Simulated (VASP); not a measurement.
# Gd: structure and properties in VASP

Aim: relax Gd, then compute properties on the relaxed cell. The steps: magnetic start: ferromagnetic, magnetic start: antiferromagnetic, q = (0, 0, 1/2), magnetic start: antiferromagnetic, q = (1/2, 1/2, 0), the orders side by side, relaxing cell and atoms (rev-vdW-DF2 + U), second relaxation, density, ELF and potential (rev-vdW-DF2 + U), bands along the symmetry lines (rev-vdW-DF2 + U), density of states (rev-vdW-DF2 + U), independent-particle dielectric function (rev-vdW-DF2 + U) and a single point (rev-vdW-DF2 + U) with a changed input. This is not the structure that Gd takes at ambient conditions. The start is a computed cell from the Materials Project.

Method: rev-vdW-DF2, DFT+U (Gd f 5 eV), spin-polarised from a ferromagnetic start (one magnetic atom a cell); plane waves and PAW (Gd), in the first sound run; inputs show where later runs differ, in VASP 6.6.1.

The starting crystal is not the ambient structure of Gd (hexagonal, No. 194); it is a model or a phase of other conditions.

## (1) The starting structure

The structure is cubic, space group Fm-3m (No. 225). The conventional cell has a = 5.172 Å, b = 5.172 Å, c = 5.172 Å, α = 90.00°, β = 90.00°, γ = 90.00°. Nearest to Gd lie 12 Gd at 3.66 Å.

Structure file:

```
Gd
1.0
     0.00000    2.58582    2.58582
     2.58582    0.00000    2.58582
     2.58582    2.58582    0.00000
Gd
1
Direct
  0.00000 0.00000 0.00000
```

## (2) Magnetic start: ferromagnetic

The properties of a magnet depend on its order, so a few collinear patterns are compared first on the cell as listed, beginning with all moments parallel. rev-vdW-DF2 revises the exchange of vdW-DF2 for solids. LUSE_VDW switches on a nonlocal correlation term for dispersion. A Hubbard U penalises fractional filling of the localised shell, which semilocal functionals favour.

INCAR

```
SYSTEM = Gd
PREC = Accurate
ENCUT = 450
EDIFF = 1E-06
NELM = 150
ISMEAR = 1
SIGMA = 0.2
LREAL = .FALSE.
ALGO = Normal
GGA = MK
AGGAC = 0
LUSE_VDW = .TRUE.
PARAM1 = 0.1234
PARAM2 = 0.711357
ZAB_VDW = -1.8867
LASPH = .TRUE.
NBANDS = 20
ISPIN = 2
MAGMOM = 7
LDAU = .TRUE.
LDAUTYPE = 2
LDAUL = 3
LDAUU = 5
LDAUJ = 0
LDAUPRINT = 1
LMAXMIX = 6
AMIX = 0.2
BMIX = 1E-04
AMIX_MAG = 0.8
BMIX_MAG = 1E-04
LORBIT = 11
LWAVE = .FALSE.
LCHARG = .FALSE.
KPAR = 4
ISIF = 2
```

POSCAR

```
Gd
1.0
    0.0000000000      2.5858190855      2.5858190855
    2.5858190855      0.0000000000      2.5858190855
    2.5858190855      2.5858190855      0.0000000000
Gd
1
Direct
    0.0000000000      0.0000000000      0.0000000000
```

KPOINTS

```
Automatic mesh
0
Gamma
8 8 8
0 0 0
```

PAW data sets: Gd (PBE family, release 64).

Command:

```sh
$ mpirun -np 4 vasp_std
```

Log:

```text
[banner, memory and clock lines left out]
running    4 mpi-ranks, on    1 nodes
 distrk:  each k-point on    1 cores,    4 groups
 distr:  one band on    1 cores,    1 groups

 POSCAR found type information on POSCAR Gd
 POSCAR found :  1 types and       1 ions
|                                                                             |
|               ----> ADVICE to this user running VASP <----                  |
|                                                                             |
|     You have switched on vdW-DFT.                                           |
|     This routine was written and supplied by Jiri Klimes. We recommend      |
|     that you carefully read and cite the following publications:            |
|       J. Klimes, D.R. Bowler, A. Michelides                                 |
|          J. Phys.: Cond Matt. 22 022201 (2010)                              |
|       J. Klimes, D.R. Bowler, A. Michelides                                 |
|          Phys. Rev. B. 83, 195131 (2011)                                    |
|     and references therein.                                                 |
|                                                                             |

|                                                                             |
|               ----> ADVICE to this user running VASP <----                  |
|                                                                             |
|     You enforced a specific xc type in the INCAR file but a different       |
|     [... a line on the potential file left out ...]
|     I HOPE YOU KNOW WHAT YOU ARE DOING!                                     |
|                                                                             |

 LDA part: xc-table for (Slater+PW92), standard interpolation
 POSCAR, INCAR and KPOINTS ok, starting setup
 FFT: planning ... GRIDC
 FFT: planning ... GRID_SOFT
 FFT: planning ... GRID
 WAVECAR not read
 entering main loop
       N       E                     dE             d eps       ncg     rms          rms(c)
DAV:   1     0.103312221825E+03    0.10331E+03   -0.59536E+03  3084   0.410E+03
DAV:   2     0.111052719986E+02   -0.92207E+02   -0.81577E+02  3112   0.354E+02
DAV:   3    -0.834729757864E+00   -0.11940E+02   -0.11680E+02  3544   0.881E+01
DAV:   4    -0.241043254023E+01   -0.15757E+01   -0.15687E+01  4528   0.225E+01
DAV:   5    -0.248382583240E+01   -0.73393E-01   -0.73357E-01  3348   0.575E+00    0.392E+01
DAV:   6    -0.718266324098E+01   -0.46988E+01   -0.31819E+00  3200   0.598E+01    0.271E+01
DAV:   7    -0.753983650329E+01   -0.35717E+00   -0.63268E-01  4012   0.124E+01    0.334E+01
DAV:   8    -0.754299558923E+01   -0.31591E-02   -0.34981E-02  3628   0.109E+00    0.415E+01
DAV:   9    -0.756000245734E+01   -0.17007E-01   -0.18981E-02  3244   0.182E+00    0.243E+01
DAV:  10    -0.756747929506E+01   -0.74768E-02   -0.37569E-02  3628   0.145E+00    0.107E+00
DAV:  11    -0.756822996010E+01   -0.75067E-03   -0.43341E-03  3768   0.881E-01    0.186E+00
DAV:  12    -0.756810594743E+01    0.12401E-03   -0.23258E-04  4296   0.129E-01    0.214E+00
DAV:  13    -0.756803381058E+01    0.72137E-04   -0.80052E-05  3828   0.874E-02    0.685E-01
DAV:  14    -0.756796510643E+01    0.68704E-04   -0.20870E-04  3564   0.121E-01    0.565E-01
DAV:  15    -0.756797530482E+01   -0.10198E-04   -0.27956E-05  4056   0.490E-02    0.264E-01
DAV:  16    -0.756797622905E+01   -0.92423E-06   -0.19437E-06  2324   0.189E-02
   1 F= -.75679762E+01 E0= -.75683843E+01  d E =0.122414E-02  mag=     7.7336
```

It took 49 s on 4 MPI ranks of AMD EPYC 7R43, shared host; peak memory 1.3 GiB.

Lines that name or quote the potential files are left out of all logs, and their timing lines are given in words.

Parts of OUTCAR (step 2):

```text
ion  position               nearest neighbor table
   1  0.000  0.000  0.000-

  LATTYP: Found a face centered cubic cell.
 ALAT       =     5.1716381710

 Subroutine GETGRP returns: Found 48 space group operations
 (whereof 48 operations were pure point group operations)

The static configuration has the point symmetry O_h .

 Found     29 irreducible k-points:

   k-points           NKPTS =     29   k-points in BZ     NKDIM =     29   number of bands    NBANDS=     20

   dimension x,y,z NGX =    28 NGY =   28 NGZ =   28
   dimension x,y,z NGXF=    56 NGYF=   56 NGZF=   56

   ENCUT  =  450.0 eV  33.07 Ry    5.75 a.u.   6.33  6.33  6.33*2*pi/ulx,y,z

   NELECT =      18.0000    total number of electrons

 k-points in reciprocal lattice and weights: Automatic mesh
   0.00000000  0.00000000  0.00000000       0.002
   0.12500000  0.00000000  0.00000000       0.016
   0.25000000  0.00000000  0.00000000       0.016
   0.37500000  0.00000000  0.00000000       0.016
   0.50000000  0.00000000  0.00000000       0.008
   0.12500000  0.12500000  0.00000000       0.012
   0.25000000  0.12500000  0.00000000       0.047
   0.37500000  0.12500000  0.00000000       0.047
   0.50000000  0.12500000  0.00000000       0.047
[...]
-0.37500000  0.50000000  0.12500000       0.023
  -0.25000000  0.50000000  0.25000000       0.012

atom =   1  type =  1  l = 3

 onsite density matrix

spin component  1

  0.9898  0.0000  0.0003 -0.0000 -0.0000 -0.0000 -0.0000
  0.0000  0.9905 -0.0000 -0.0000 -0.0000 -0.0000  0.0000
  0.0003 -0.0000  0.9896 -0.0000  0.0000  0.0000 -0.0000
 -0.0000 -0.0000 -0.0000  0.9900  0.0000 -0.0000  0.0000
 -0.0000 -0.0000  0.0000  0.0000  0.9896 -0.0000 -0.0003
 -0.0000 -0.0000  0.0000 -0.0000 -0.0000  0.9894  0.0000
 -0.0000  0.0000 -0.0000  0.0000 -0.0003  0.0000  0.9898

spin component  2

  0.0009 -0.0000  0.0002 -0.0000  0.0000 -0.0000  0.0000
 -0.0000  0.0008 -0.0000  0.0000 -0.0000 -0.0000 -0.0000
  0.0002 -0.0000  0.0008 -0.0000 -0.0000 -0.0000  0.0000
 -0.0000  0.0000 -0.0000  0.0010 -0.0000 -0.0000 -0.0000
  0.0000 -0.0000 -0.0000 -0.0000  0.0008 -0.0000 -0.0002
 -0.0000 -0.0000 -0.0000 -0.0000 -0.0000  0.0006 -0.0000
  0.0000 -0.0000  0.0000 -0.0000 -0.0002 -0.0000  0.0009

 occupancies and eigenvectors

  o =  0.0006  v =  0.0000  0.0000  0.0000  0.0000  0.0000  0.0000  0.0000  0.6124 -0.0000 -0.7906 -0.0000 -0.0001 -0.0001 -0.0001      0.0000  0.0000  0.0000  0.0000  0.0000  0.0000  0.0000  0.0000  0.0000  0.0000  0.0000  0.0000  0.0000  0.0000
  o =  0.0006  v =  0.0000  0.0000  0.0000  0.0000  0.0000  0.0000  0.0000 -0.0001 -0.0000  0.0001 -0.0000 -0.7906 -0.0000 -0.6124      0.0000  0.0000  0.0000  0.0000  0.0000  0.0000  0.0000  0.0000  0.0000  0.0000  0.0000  0.0000  0.0000  0.0000
  o =  0.0006  v =  0.0000  0.0000  0.0000  0.0000  0.0000  0.0000  0.0000  0.0000  0.0000 -0.0000  0.0000 -0.0000  1.0000 -0.0000      0.0000  0.0000  0.0000  0.0000  0.0000  0.0000  0.0000  0.0000  0.0000  0.0000  0.0000  0.0000  0.0000  0.0000
  o =  0.0008  v =  0.0000  0.0000  0.0000  0.0000  0.0000  0.0000  0.0000 -0.0000 -1.0000 -0.0000  0.0000  0.0000  0.0000  0.0000      0.0000  0.0000  0.0000  0.0000  0.0000  0.0000  0.0000  0.0000  0.0000  0.0000  0.0000  0.0000  0.0000  0.0000
  o =  0.0010  v =  0.0000  0.0000  0.0000  0.0000  0.0000  0.0000  0.0000 -0.7906  0.0000 -0.6124 -0.0001 -0.0001  0.0000  0.0002      0.0000  0.0000  0.0000  0.0000  0.0000  0.0000  0.0000  0.0000  0.0000  0.0000  0.0000  0.0000  0.0000  0.0000
  o =  0.0010  v =  0.0000  0.0000  0.0000  0.0000  0.0000  0.0000  0.0000 -0.0002  0.0000 -0.0001 -0.0002  0.6124  0.0000 -0.7906      0.0000  0.0000  0.0000  0.0000  0.0000  0.0000  0.0000  0.0000  0.0000  0.0000  0.0000  0.0000  0.0000  0.0000
  o =  0.0010  v =  0.0000  0.0000  0.0000  0.0000  0.0000  0.0000  0.0000  0.0001 -0.0000  0.0001 -1.0000 -0.0001  0.0000  0.0002      0.0000  0.0000  0.0000  0.0000  0.0000  0.0000  0.0000  0.0000  0.0000  0.0000  0.0000  0.0000  0.0000  0.0000
  o =  0.9894  v =  0.0001 -0.0000 -0.0002  0.0000  0.0304  0.9993  0.0235  0.0000  0.0000  0.0000  0.0000  0.0000  0.0000  0.0000      0.0000  0.0000  0.0000  0.0000  0.0000  0.0000  0.0000  0.0000  0.0000  0.0000  0.0000  0.0000  0.0000  0.0000
  o =  0.9894  v =  0.0011  0.0000 -0.0014 -0.0000  0.7900 -0.0384  0.6119  0.0000  0.0000  0.0000  0.0000  0.0000  0.0000  0.0000      0.0000  0.0000  0.0000  0.0000  0.0000  0.0000  0.0000  0.0000  0.0000  0.0000  0.0000  0.0000  0.0000  0.0000
  o =  0.9894  v =  0.6124 -0.0000 -0.7906 -0.0000 -0.0014 -0.0002 -0.0011  0.0000  0.0000  0.0000  0.0000  0.0000  0.0000  0.0000      0.0000  0.0000  0.0000  0.0000  0.0000  0.0000  0.0000  0.0000  0.0000  0.0000  0.0000  0.0000  0.0000  0.0000
  o =  0.9900  v =  0.0012 -0.0000  0.0009  0.0428  0.6118  0.0000 -0.7898  0.0000  0.0000  0.0000  0.0000  0.0000  0.0000  0.0000      0.0000  0.0000  0.0000  0.0000  0.0000  0.0000  0.0000  0.0000  0.0000  0.0000  0.0000  0.0000  0.0000  0.0000
  o =  0.9900  v = -0.7906 -0.0000 -0.6124 -0.0008  0.0010 -0.0000 -0.0012  0.0000  0.0000  0.0000  0.0000  0.0000  0.0000  0.0000      0.0000  0.0000  0.0000  0.0000  0.0000  0.0000  0.0000  0.0000  0.0000  0.0000  0.0000  0.0000  0.0000  0.0000
  o =  0.9900  v = -0.0007  0.0000 -0.0005  0.9991 -0.0262 -0.0000  0.0339  0.0000  0.0000  0.0000  0.0000  0.0000  0.0000  0.0000      0.0000  0.0000  0.0000  0.0000  0.0000  0.0000  0.0000  0.0000  0.0000  0.0000  0.0000  0.0000  0.0000  0.0000
  o =  0.9905  v =  0.0000 -1.0000  0.0000  0.0000 -0.0000 -0.0000  0.0000  0.0000  0.0000  0.0000  0.0000  0.0000  0.0000  0.0000      0.0000  0.0000  0.0000  0.0000  0.0000  0.0000  0.0000  0.0000  0.0000  0.0000  0.0000  0.0000  0.0000  0.0000

 average (electrostatic) potential at core
       1 -43.4647

 E-fermi :   2.8198

 spin component 1
 k-point     1 :       0.0000    0.0000    0.0000
  band No.  band energies     occupation
    ...
      8      -4.9756      1.00000
      9      -4.8978      1.00000
     10      -4.8978      1.00000
     11      -4.8978      1.00000
     12      -2.3169      1.00000
     13       3.9118     -0.00000
     14       3.9118     -0.00000
     15       3.9118     -0.00000
     16       6.0311     -0.00000
     17       6.0311     -0.00000
    ...

 k-point     2 :       0.1250    0.0000    0.0000
  band No.  band energies     occupation
    ...
      8      -4.9689      1.00000
      9      -4.9097      1.00000
     10      -4.9097      1.00000
     11      -4.8973      1.00000
     12      -1.9248      1.00000
     13       3.5491     -0.00000
     14       4.0880     -0.00000
     15       4.0880     -0.00000
     16       5.8674     -0.00000
     17       5.8674     -0.00000
    ...

 k-point     3 :       0.2500    0.0000    0.0000
  band No.  band energies     occupation
    ...
      8      -4.9570      1.00000
      9      -4.9325      1.00000
     10      -4.9325      1.00000
     11      -4.8962      1.00000
     12      -0.9385      1.00000
     13       2.9864      0.00195
     14       4.1958     -0.00000
     15       4.1958     -0.00000
     16       6.0266     -0.00000
     17       6.0266     -0.00000
    ...

 k-point     4 :       0.3750    0.0000    0.0000
  band No.  band energies     occupation
    ...
      8      -4.9518      1.00000
      9      -4.9270      1.00000
     10      -4.9270      1.00000
     11      -4.8952      1.00000
     12      -0.0226      1.00000
     13       3.0214     -0.02597
     14       3.9248     -0.00000
     15       3.9248     -0.00000
     16       6.9636      0.00000
     17       6.9636      0.00000
    ...

 k-point     5 :       0.5000    0.0000    0.0000
  band No.  band energies     occupation
    ...
      8      -4.9400      1.00000
      9      -4.9201      1.00000
     10      -4.9201      1.00000
     11      -4.8948      1.00000
     12       0.2332      1.00000
     13       3.4177     -0.00010
     14       3.7785     -0.00000
     15       3.7785     -0.00000
     16       7.5836      0.00000
     17       7.5836      0.00000
    ...

 k-point     6 :       0.1250    0.1250    0.0000
  band No.  band energies     occupation
    ...
      8      -4.9689      1.00000
      9      -4.9101      1.00000
     10      -4.9075      1.00000
     11      -4.9075      1.00000
     12      -1.7933      1.00000
     13       3.3467     -0.00062
     14       4.2365     -0.00000
     15       4.2365     -0.00000
     16       5.3120     -0.00000
     17       6.2273     -0.00000
    ...

Total vdW correction in eV:      2.8648353

  Total       -0.5624057     -0.5624057     -0.5624057     -0.0000000     -0.0000000      0.0000000
  in kB      -26.0576899    -26.0576899    -26.0576899     -0.0000000     -0.0000000      0.0000000
  external PRESSURE =     -26.0576899 kB  Pullay stress =       0.0000000 kB

  energy-cutoff  :      450.00
  volume of cell :       34.58
      direct lattice vectors                 reciprocal lattice vectors
     0.000000000  2.585819085  2.585819085    -0.193362329  0.193362329  0.193362329
     2.585819085  0.000000000  2.585819085     0.193362329 -0.193362329  0.193362329
     2.585819085  2.585819085  0.000000000     0.193362329  0.193362329 -0.193362329

 POSITION                                       TOTAL-FORCE (eV/Angst)
 -----------------------------------------------------------------------------------
      0.00000      0.00000      0.00000        -0.000000      0.000000     -0.000000
 -----------------------------------------------------------------------------------
    total drift:                               -0.000000     -0.000000     -0.000000

  FREE ENERGIE OF THE ION-ELECTRON SYSTEM (eV)
  ---------------------------------------------------
  free  energy   TOTEN  =        -7.5679762291 eV

  energy  without entropy=       -7.5692003684  energy(sigma->0) =       -7.56838428

Total vdW correction in eV:      2.8648086

 total charge
# of ion       s       p       d       f       tot
--------------------------------------------------
    1        2.071   5.546   0.599   6.929  15.145

 magnetization (x)
# of ion       s       p       d       f       tot
--------------------------------------------------
    1        0.002  -0.052   0.228   6.918   7.096

[... 6 further parts left out ...]
```

The k-mesh is coarse for a metal. The PAW data sets were made with PBE, which is usual practice but a small mismatch for other functionals. At this level the cell is under a tension of 2.6 GPa, so at these settings it is away from equilibrium.

This step gave:

- SCF cycles: 16
- electrons: 18
- bands: 20
- irreducible k-points: 29
- symmetry operations: 48
- free energy (TOTEN): -7.568 eV
- energy at zero smearing: -7.568 eV
- Fermi energy: 2.820 eV
- pressure: -2.606 GPa
- moment of the cell, from the last line of the log: 7.734 μB
- metallic, judged on the points sampled: yes

Spin moment in the PAW sphere by atom:

| atom | spin moment in the PAW sphere (μB) |
| --- | --- |
| Gd1 | 7.10 |

The run ends ferromagnetic with a largest moment of 7.10 μB, and the mesh shows no gap.

(Part 1 of 10 ends here.)

[Lines on the potential files, build, host, timing and source positions are cut from VASP's logs without a mark.]

[Logs are printed without paths, hosts, clocks, repeated set-up lines and the standing remarks that a program may print on its own settings, such as how far it seeks lower states.]

[Hosts, paths, dates, database ids (printed as entryN), source tags and the programs' standing remarks are cut or masked in the printed files.]

[A measured line is paired with the nearest computed mode of its activity, which favours agreement.]

[In band tables of VASP the shares of atoms and orbitals are scaled to a sum of 1 inside the atoms' spheres.]
